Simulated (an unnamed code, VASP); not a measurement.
# SiC (Moissanite 3C): VASP beside the unnamed code, part 2 of 2

Wanted: the spread between two codes on one cell, functional and k mesh. The cell is taken from a series of runs on this material, whose earlier steps may have relaxed, scaled, displaced or heated it; both programs get it as it stands.

VASP 6.6.1 and the unnamed code.

So far: The structure; VASP: zone-centre phonons, LDA, pair 1.

### Step 3. The unnamed code: zone-centre phonons, LDA, pair 1

Level of this step: the unnamed code beside VASP: Kohn-Sham DFT, plane waves, LDA (unnamed code).

The unnamed code runs on its PAW soft_1 files.

The same cell, functional (in two slightly different forms) and mesh now go to the unnamed code, which takes its cutoff from its data sets.

The input, input.yaml:

```yaml
crystal:
  lattice:
    - [0.0, 2.1212434466, 2.1944653386]
    - [2.1212434466, 0.0, 2.1944653386]
    - [2.1212434466, 2.1212434466, 0.0]
  atoms:
    - { symbol: C, position: [0.75, 0.75, 0.75] }
    - { symbol: Si, position: [0.0, 0.0, 0.0] }
kpoints:
  mp_grid: { grid: [12, 12, 12] }
hamiltonian:
  xc: lda
  pseudopotentials: { kind: paw, paw: { folder: soft_1 }, xc_functional: pbe }
scf:
  occupations: { method: fixed }
output:
  eigenvalues: true
phonons:
  method: dfpt
  dielectric: true
  rigid_motions: translations
```

On the command line:

```
> dft run input.yaml --threads 4 --pin off --max-ram 10240MiB --backend cpu --events-out ev --progress --plain --runs-dir out
```

Numbers of over 12 decimals in the logs are rounded to 6 here.

The program printed:

```text
Engine: dft, aarch64-unknown-linux-gnu
Pseudopotentials: kind: paw
Pseudopotential: C, paw, valence charge 4, recommended cutoff 420 eV (normal), soft_1/C.paw
Pseudopotential: Si, paw, valence charge 4, recommended cutoff 420 eV (normal), soft_1/Si.paw
Functional definition: SPW92
  exchange = slater_x
  correlation = pw_c
Crystal: 2 atoms, lattice volume = 19.749 Å³
Basis set: ecut = 420 eV, 371 PW (Γ), exchange–correlation on 48×48×48 points (8 copies of the dense FFT grid, shifted against one another)
Bands: 8, of which v1, the nominal top of the filled ones, is band 4 counted from 1 (3 counted from 0)
Symmetry: 8 space group operations
k-points: 868 of 1728 (irreducible under 1 space group operation, time reversal used)
Non-local potential: C, projectors of the file, l = 0: 2, l = 1: 2, l = 2: 1
Non-local potential: Si, projectors of the file, l = 0: 2, l = 1: 2, l = 2: 1
PAW form: soft (Blöchl's): semilocal exchange-correlation on the pseudo side does not see the compensation charge
PAW frozen core: C, regenerated for the run's functional, and the local potential with it (the file was generated under x = pbe(κ = 0.804, μ = 0.219515), c = pbe(β = 0.066725))
PAW frozen core: Si, regenerated for the run's functional, and the local potential with it (the file was generated under x = pbe(κ = 0.804, μ = 0.219515), c = pbe(β = 0.066725))
PAW one-centre angular grid: C, 110 points (default); XC on 64 Gauss nodes
PAW one-centre angular grid: Si, 110 points (default); XC on 64 Gauss nodes
Initial density: superposition of atomic densities (chi_scale 0.1, normalization cell, long waves kept (reshape's long-wave potential 0.00 eV rms))
Initial wavefunctions: pseudopotential atomic-orbital guess
Functional: x = slater, c = lda
SCF iter   1: F=—  HF=-853.855217 eV  |F-HF|=—  |Δ(HF+E_count)|=         —  Δρ=1.47e-1  dr2=5.07e0  ethr=3.10e-3  ⟨swp⟩=4.5  Hψ=48359  notcnv=0  defer=959
preconditioner: auto → none  [insulator: Δε(μ)=3.222 eV  Ē_g=15.132 eV  n_scr=0 (ndim 8)  ℏωp=23.6 eV  f_vac=0.000  ε∞_Penn≈3.4]
SCF iter   2: F=—  HF=-852.282951 eV  |F-HF|=—  |Δ(HF+E_count)|=    1.57e0  Δρ=5.03e-2  dr2=3.15e-1  ethr=3.10e-3  ⟨swp⟩=3.0  Hψ=22282  notcnv=0  defer=1687
SCF iter   3: F=—  HF=-852.190136 eV  |F-HF|=—  |Δ(HF+E_count)|=   9.28e-2  Δρ=1.90e-2  dr2=3.69e-2  ethr=3.10e-3  ⟨swp⟩=2.3  Hψ=12901  notcnv=0  defer=1698
SCF iter   4: F=—  HF=-852.181535 eV  |F-HF|=—  |Δ(HF+E_count)|=   8.60e-3  Δρ=1.48e-3  dr2=2.04e-4  ethr=4.61e-4  ⟨swp⟩=2.0  Hψ=8684  notcnv=0  defer=1735
SCF iter   5: F=—  HF=-852.181599 eV  |F-HF|=—  |Δ(HF+E_count)|=   6.38e-5  Δρ=1.57e-4  dr2=1.57e-6  ethr=2.55e-6  ⟨swp⟩=2.3  Hψ=11099  notcnv=0  defer=1731
SCF iter   6: F=—  HF=-852.181601 eV  |F-HF|=—  |Δ(HF+E_count)|=   1.94e-6  Δρ=2.84e-5  dr2=6.93e-8  ethr=1.97e-8  ⟨swp⟩=2.2  Hψ=10466  notcnv=0  defer=415
SCF iter   7: F=—  HF=-852.181601 eV  |F-HF|=—  |Δ(HF+E_count)|=   2.32e-7  Δρ=3.71e-6  dr2=9.45e-10  ethr=8.66e-10  ⟨swp⟩=2.0  Hψ=9441  notcnv=0  defer=18
SCF iter   8: F=-852.181601 eV  HF=-852.181601 eV  |F-HF|=9.09e-13  |Δ(HF+E_count)|=  3.01e-11  Δρ=2.06e-7  dr2=3.28e-12  ethr=1.25e-12  ⟨swp⟩=7.6  Hψ=44891  notcnv=0
SCF 1 converged in 8 iterations: F = -852.181601 eV  dr2 = 3.28e-12
  greatest PAW one-centre occupation: 0.645 electrons in one spin orbital (limit 2), on the C atom at site 0 (counted from 0), in its partial waves of l = 0
NSCF: frozen V_eff on 3 k-points
DFPT response loops at Γ: preconditioner auto → none (the input reference at scf.mixing.eps_inf says where Resta's filter doesn't serve); β = 0.50; Broyden in place of MSR1
── the response to a field inside a basis, on 12×12×12 k-points: an SCF that follows is theirs, and a resumed run solves both again ──
Bands: 5, of which v1, the nominal top of the filled ones, is band 4 counted from 1 (3 counted from 0)
k-points: 468 of 1728 (irreducible under 2 space group operations, time reversal used)
Initial density: handed on by an earlier stage of this run
Initial wavefunctions: pseudopotential atomic-orbital guess (no wavefunctions were taken with the density)
Eigensolver: Dense (468 Hₖ)
SCF iter   1: F=—  HF=-852.182549 eV  |F-HF|=—  |Δ(HF+E_count)|=         —  Δρ=2.42e-4  dr2=1.47e-6  ethr=1.00e-1
preconditioner: auto → none  [insulator: Δε(μ)=1.254 eV  Ē_g=10.854 eV  n_scr=0 (ndim 8)  ℏωp=23.6 eV  f_vac=0.000  ε∞_Penn≈5.7]
SCF iter   2: F=—  HF=-852.182550 eV  |F-HF|=—  |Δ(HF+E_count)|=   7.98e-7  Δρ=1.21e-4  dr2=3.68e-7  ethr=1.84e-8
SCF iter   3: F=-852.182550 eV  HF=-852.182550 eV  |F-HF|=6.71e-8  |Δ(HF+E_count)|=   3.35e-7  Δρ=2.47e-5  dr2=8.90e-8  ethr=4.60e-9
SCF 1 converged in 3 iterations: F = -852.182550 eV  dr2 = 8.90e-8
DFPT response loops at Γ: mixed as the last ones told, above
SCF converged after 8 iterations
Free energy (F): -852.181601 eV
Harris-Foulkes:  -852.181601 eV  (|F-HF|=9.09e-13)
Internal energy: -852.181601 eV  (E = F + TS)
E sigma→0 (E₀):  -852.181601 eV
Fermi energy:    9.929477 eV
--- Per-component energies (eV) ---
  E_band       = 30.853565
  E_kinetic    = 135.773383
  E_local      = -94.051819  (includes V_loc(G=0)·N_el)
  E_nonlocal   = 47.704381
  E_hartree    = 31.042586
  E_xc         = -105.704993
  E_vxc        = -109.750382  (∫ρ·V_xc dr)
  E_paw        = -577.794266  (= ΣΔE_a)
  E_vpaw       = -10.907218  (= ΣTr[D̂ρ^β])
  E_aug_tail   = 0.000047  (compensation charges beyond the density's cutoff)
  E_ewald      = -289.298084
  E_core_change = 0.147163  (= ΣΔE_core)
  E_smearing   = -0.000000  (= −TS)
  E_closure    = 0.000000  (closes the sum)
  Σ components = -852.181601   (vs F -852.181601, Δ=0.00e0)
--- Band table (eV; the first three rows and the last of 868) ---
  k-point 0: bands = ["-5.8504", "9.6825", "9.9295", "9.9295", "16.6456", "17.3449", "17.3449", "17.4212"]
  k-point 1: bands = ["-5.7091", "9.1050", "9.6755", "9.8442", "16.7896", "17.4799", "17.5330", "17.6759"]
  k-point 2: bands = ["-5.2887", "7.4582", "9.3909", "9.6338", "16.5230", "17.8358", "17.9275", "18.5758"]
  k-point 867: bands = ["-2.0512", "1.0241", "8.5575", "8.9954", "15.5009", "17.0646", "17.4454", "20.0317"]
--- Phonons (Γ-DFPT): 4 representative perturbations + reference, on 868 of 1728 k-points (Σ response iterations 11) ---
  k mesh reduced under 1 symmetry operation, with k and −k counted as one. Each operation leaves every solved perturbation unchanged. A smaller set is not considered because the run solves the response to a homogeneous field
  ASR residual: 1.169e-4 → 0.000e0 eV/Å²; symmetrization residual: 6.334e-7 eV/Å²
  ASR residual per site (eV/Å²): 1.17e-4 2.32e-5
  Γ frequencies (cm⁻¹): 0.00 0.00 0.00 818.00 818.00 827.00
  ε∞ (high-frequency dielectric tensor):
        6.827597     0.000000     0.000000
        0.000000     6.827597     0.000000
        0.000000     0.000000     6.961439
  ε⁰ (static dielectric tensor: ions relaxed, cell fixed):
       10.132304    -0.000000     0.000000
       -0.000000    10.132304     0.000000
        0.000000     0.000000    10.355226
  ε⁰ − ε∞ (ionic part):
        3.304707    -0.000000     0.000000
       -0.000000     3.304707     0.000000
        0.000000     0.000000     3.393787
  softest optical mode at Γ: 818.00 cm⁻¹; the repairs (sum rule, projections) moved no ω² at Γ by more than (1.65 cm⁻¹)²
  Born effective charges Z* (e; rows j = field, columns β = displacement):
    site 0:
        -2.73246    0.00000    0.00000
         0.00000   -2.73246   -0.00000
        -0.00000   -0.00000   -2.79952
    site 1:
         2.73246    0.00000    0.00000
        -0.00000    2.73246    0.00000
         0.00000    0.00000    2.79952
  Z* charge neutrality: 5.100e-4 e pre-enforcement
  solved inside a basis spanned on kpoints, on 12×12×12 k-points, its susceptibility summed on 16×16×16: ε∞ is read to err by 1.9e-2, Z* by 9.5e-3 e (field_mesh: kpoints solves on kpoints); Z* is corrected for what the basis lacks
  optical modes at Γ without the LO–TO term, one row a degenerate level:
      ω (cm⁻¹)  modes    IR ((D/Å)²/amu)
        818.00      2            40.9494
        827.00      1            21.4919
  optical modes at Γ + LO–TO along q̂ = [1.0000, 0.0000, 0.0000]:
      ω (cm⁻¹)  modes    IR ((D/Å)²/amu)
        818.00      1            20.4747
        827.00      1            21.4919
        996.49      1            20.4747
  optical modes at Γ + LO–TO along q̂ = [0.0000, 1.0000, 0.0000]:
      ω (cm⁻¹)  modes    IR ((D/Å)²/amu)
        818.00      1            20.4747
        827.00      1            21.4919
        996.49      1            20.4747
  optical modes at Γ + LO–TO along q̂ = [0.0000, 0.0000, 1.0000]:
      ω (cm⁻¹)  modes    IR ((D/Å)²/amu)
        818.00      2            40.9494
       1008.64      1            21.4919
```

Wall time 25 s (4 threads of Arm Neoverse V2, shared host); peak memory 0.89 GiB.

### Step 4. Differences

Known differences besides the potentials themselves: the two LDA forms differ slightly; fixed occupations in the unnamed code, narrow Gaussian smearing in VASP; VASP's response is taken on the typed mesh, the unnamed code refines its own for the field response alone; the cutoff is 420 eV in the unnamed code and 600 eV in VASP; VASP's log shows a relativistic correction to its local exchange, the unnamed code's none. Total energies have different zeros and are not compared.

Compared:

| quantity | unnamed code | VASP | difference |
| --- | --- | --- | --- |
| ε∞ xx | 6.83 | 6.85 | -0.32 % |
| ε∞ yy | 6.83 | 6.85 | -0.32 % |
| ε∞ zz | 6.96 | 6.98 | -0.27 % |
| Born charge of C1 (mean of the diagonal) (e) | -2.75 | -2.74 | -0.02 |
| Born charge of Si2 (mean of the diagonal) (e) | 2.75 | 2.74 | +0.02 |
| optical mode 1 to 2 (cm⁻¹) | 818.0 | 817.6 | +0.05 % |
| optical mode 3 (cm⁻¹) | 827.0 | 826.6 | +0.04 % |

Modes are paired by rising frequency, not by their patterns, so a pair may set unlike modes beside each other; they are those without the splitting of longitudinal modes.

### Step 5. VASP: zone-centre phonons, LDA, pair 2

Second derivatives magnify differences that forces hide, and they need a tight electronic threshold. The cell compared in this pair holds 20.02 Å³, against 19.75 Å³ for the pair before.

The input, INCAR:

```
SYSTEM = SiC
PREC = Accurate
ENCUT = 600
EDIFF = 1E-08
NELM = 120
ISMEAR = 0
SIGMA = 0.01
LREAL = .FALSE.
ALGO = Normal
GGA = CA
NBANDS = 10
LORBIT = 11
LWAVE = .FALSE.
LCHARG = .FALSE.
ISIF = 2
IBRION = 8
LEPSILON = .TRUE.
LASPH = .TRUE.
GGA_COMPAT = .FALSE.
EFERMI = MIDGAP
KPAR = 2
```

The input, POSCAR:

```
SiC
1.0
    0.0000000000      2.1428887879      2.1796853212
    2.1428887879      0.0000000000      2.1796853212
    2.1428887879      2.1428887879      0.0000000000
C Si
1 1
Direct
    0.7500000000      0.7500000000      0.7500000000
    0.0000000000      0.0000000000      0.0000000000
```

The input, KPOINTS:

```
Automatic mesh
0
Gamma
12 12 12
0 0 0
```

The projector-augmented-wave data sets are C and Si (LDA family, release 64).

On the command line:

```
> mpirun -np 2 vasp_std
```

The program printed:

```text
[... set-up lines as in an earlier step ...]
 entering main loop
       N       E                     dE             d eps       ncg     rms          rms(c)
DAV:   1     0.390772734121E+01    0.39077E+01   -0.43570E+03  3404   0.761E+02
DAV:   2    -0.181110151895E+02   -0.22019E+02   -0.20962E+02  4284   0.119E+02
DAV:   3    -0.187714315294E+02   -0.66042E+00   -0.65933E+00  3892   0.182E+01
DAV:   4    -0.187741393760E+02   -0.27078E-02   -0.27076E-02  3734   0.148E+00
[...]
DAV:  11    -0.166382837833E+02   -0.46015E-06   -0.27285E-06  3938   0.116E-02    0.138E-02
DAV:  12    -0.166382835619E+02    0.22146E-06   -0.67834E-07  3386   0.425E-03    0.581E-04
DAV:  13    -0.166382835610E+02    0.91177E-09   -0.30931E-08  3584   0.119E-03
   1 F= -.16638284E+02 E0= -.16638284E+02  d E =0.000000E+00
 Linear response reoptimize wavefunctions to high precision
DAV:   1    -0.166382835614E+02   -0.40268E-09   -0.37582E-10  2324   0.141E-04
DAV:   2    -0.166382835614E+02    0.69349E-11   -0.13392E-11  1696   0.324E-05
 Linear response G [H, r] |phi>, progress :
  Direction:   1
[...]
RMM:  10    -0.143019292427E-01    0.70971E-08    0.26306E-09 15240   0.496E-06    0.962E-07
 first order change of Fermi-energy  -0.59557E-06
 force on displaced ion       2 direction 1 : -20.192   0.000   0.000
 Born effective charge ion    2 direction 1 :   2.713   0.000   0.000
 Linear response progress:
  Degree of freedom:   4/  4
       N       E                     dE             d eps       ncg     rms          rms(c)
RMM:   1    -0.164787915526E-01   -0.16479E-01   -0.64841E-03 13094   0.880E-01
RMM:   2    -0.145440912870E-01    0.19347E-02   -0.59073E-04  8651   0.191E-01    0.136E-01
RMM:   3    -0.144528950731E-01    0.91196E-04   -0.54427E-05  8778   0.502E-02    0.773E-02
RMM:   4    -0.145392759908E-01   -0.86381E-04   -0.51049E-05  8799   0.489E-02    0.931E-03
[...]
RMM:   8    -0.145274797581E-01   -0.79222E-07    0.60862E-10  9500   0.437E-05    0.214E-05
RMM:   9    -0.145275026424E-01   -0.22884E-07    0.13508E-09  9532   0.145E-05    0.315E-06
RMM:  10    -0.145274953473E-01    0.72951E-08    0.37900E-09  8889   0.467E-06    0.103E-06
 first order change of Fermi-energy   0.15606E+01
 force on displaced ion       2 direction 3 :  -0.000  -0.000 -20.396
 Born effective charge ion    2 direction 3 :   0.000   0.000   2.746
 Born effective charges drift removed
 Linear response finished
```

Parts of OUTCAR (step 5):

```text
  Total        0.6051439      0.6051439      0.0290126      0.0000000      0.0000000      0.0000000
  in kB       48.4335373     48.4335373      2.3220622      0.0000000      0.0000000      0.0000000
  external PRESSURE =      33.0630456 kB  Pullay stress =       0.0000000 kB

 POSITION                                       TOTAL-FORCE (eV/Angst)
 -----------------------------------------------------------------------------------
      3.21433      3.21433      3.26953         0.000000      0.000000      0.000000
      0.00000      0.00000      0.00000        -0.000000     -0.000000     -0.000000
 -----------------------------------------------------------------------------------
    total drift:                               -0.000000     -0.000000     -0.000000

 MACROSCOPIC STATIC DIELECTRIC TENSOR (including local field effects in DFT)
 ------------------------------------------------------
           6.890970     0.000000     0.000000
           0.000000     6.890970     0.000000
           0.000000     0.000000     6.956336
 ------------------------------------------------------

 MACROSCOPIC STATIC DIELECTRIC TENSOR IONIC CONTRIBUTION
 ------------------------------------------------------
           3.297684     0.000000     0.000000
           0.000000     3.297684    -0.000000
           0.000000    -0.000000     3.344577
 ------------------------------------------------------

[... 1 part as in an earlier step ...]

[... 1 further part left out ...]
```

### Step 6. The unnamed code: zone-centre phonons, LDA, pair 2

The same cell, functional (in two slightly different forms) and mesh now go to the unnamed code, which takes its cutoff from its data sets.

The cell is taken from a series of runs on this material, whose earlier steps may have relaxed, scaled, displaced or heated it; both programs get it as it stands.

input.yaml, the sections that differ from step 3:

```yaml
crystal:
  lattice:
    - [0.0, 2.1428887879, 2.1796853212]
    - [2.1428887879, 0.0, 2.1796853212]
    - [2.1428887879, 2.1428887879, 0.0]
  atoms:
    - { symbol: C, position: [0.75, 0.75, 0.75] }
    - { symbol: Si, position: [0.0, 0.0, 0.0] }
# kpoints, hamiltonian, scf, output, phonons: as in step 3
```

On the command line:

```
> dft run input.yaml --threads 4 --pin off --max-ram 10240MiB --backend cpu --events-out ev --progress --plain --runs-dir out
```

The program printed:

```text
[...]
Crystal: 2 atoms, lattice volume = 20.018 Å³
Basis set: ecut = 420 eV, 395 PW (Γ), exchange–correlation on 48×48×48 points (8 copies of the dense FFT grid, shifted against one another)
Bands: 8, of which v1, the nominal top of the filled ones, is band 4 counted from 1 (3 counted from 0)
Symmetry: 8 space group operations
k-points: 868 of 1728 (irreducible under 1 space group operation, time reversal used)
[...]
optical modes at Γ + LO–TO along q̂ = [1.0000, 0.0000, 0.0000]:
      ω (cm⁻¹)  modes    IR ((D/Å)²/amu)
[...]
optical modes at Γ + LO–TO along q̂ = [0.0000, 1.0000, 0.0000]:
      ω (cm⁻¹)  modes    IR ((D/Å)²/amu)
[...]
812.19      1            20.9589
        984.98      1            20.4458
  optical modes at Γ + LO–TO along q̂ = [0.0000, 0.0000, 1.0000]:
      ω (cm⁻¹)  modes    IR ((D/Å)²/amu)
        808.14      2            40.8916
        990.74      1            20.9589
[key lines of the parts left out:]
SCF converged after 8 iterations
Free energy (F): -852.199364 eV
Fermi energy:    9.707945 eV
```

Wall time 25 s (4 threads of Arm Neoverse V2, shared host); peak memory 0.9 GiB.

### Step 7. Side by side

Compared:

| quantity | unnamed code | VASP | difference |
| --- | --- | --- | --- |
| ε∞ xx | 6.87 | 6.89 | -0.31 % |
| ε∞ yy | 6.87 | 6.89 | -0.31 % |
| ε∞ zz | 6.94 | 6.96 | -0.28 % |
| Born charge of C1 (mean of the diagonal) (e) | -2.74 | -2.73 | -0.02 |
| Born charge of Si2 (mean of the diagonal) (e) | 2.74 | 2.73 | +0.02 |
| optical mode 1 to 2 (cm⁻¹) | 808.1 | 807.9 | +0.03 % |
| optical mode 3 (cm⁻¹) | 812.2 | 811.9 | +0.03 % |

Modes are paired by rising frequency, not by their patterns, so a pair may set unlike modes beside each other; they are those without the splitting of longitudinal modes.

### Step 8. Outcome

```json
{"r.m.s. difference of the optical zone-centre modes, each program's sorted by frequency (zone-centre phonons, LDA, pair 1)": "0.38 cm⁻¹", "r.m.s. difference of the optical zone-centre modes, each program's sorted by frequency (zone-centre phonons, LDA, pair 2)": "0.27 cm⁻¹"}
```

The r.m.s. difference of the optical zone-centre modes, each program's sorted by frequency is 0.38 cm⁻¹ (zone-centre phonons, LDA, pair 1). Such differences can come from data sets, numerical settings and the points named under the comparisons, not from the functional's error against experiment.

[Lines on the potential files, build, host, timing and source positions are cut from VASP's logs without a mark.]

[Logs are printed without paths, hosts, clocks, repeated set-up lines and the standing remarks that a program may print on its own settings, such as how far it seeks lower states.]

[Hosts, paths, dates, database ids (printed as entryN), source tags and the programs' standing remarks are cut or masked in the printed files.]

[VASP runs that did not converge can be left out without a line of their own.]
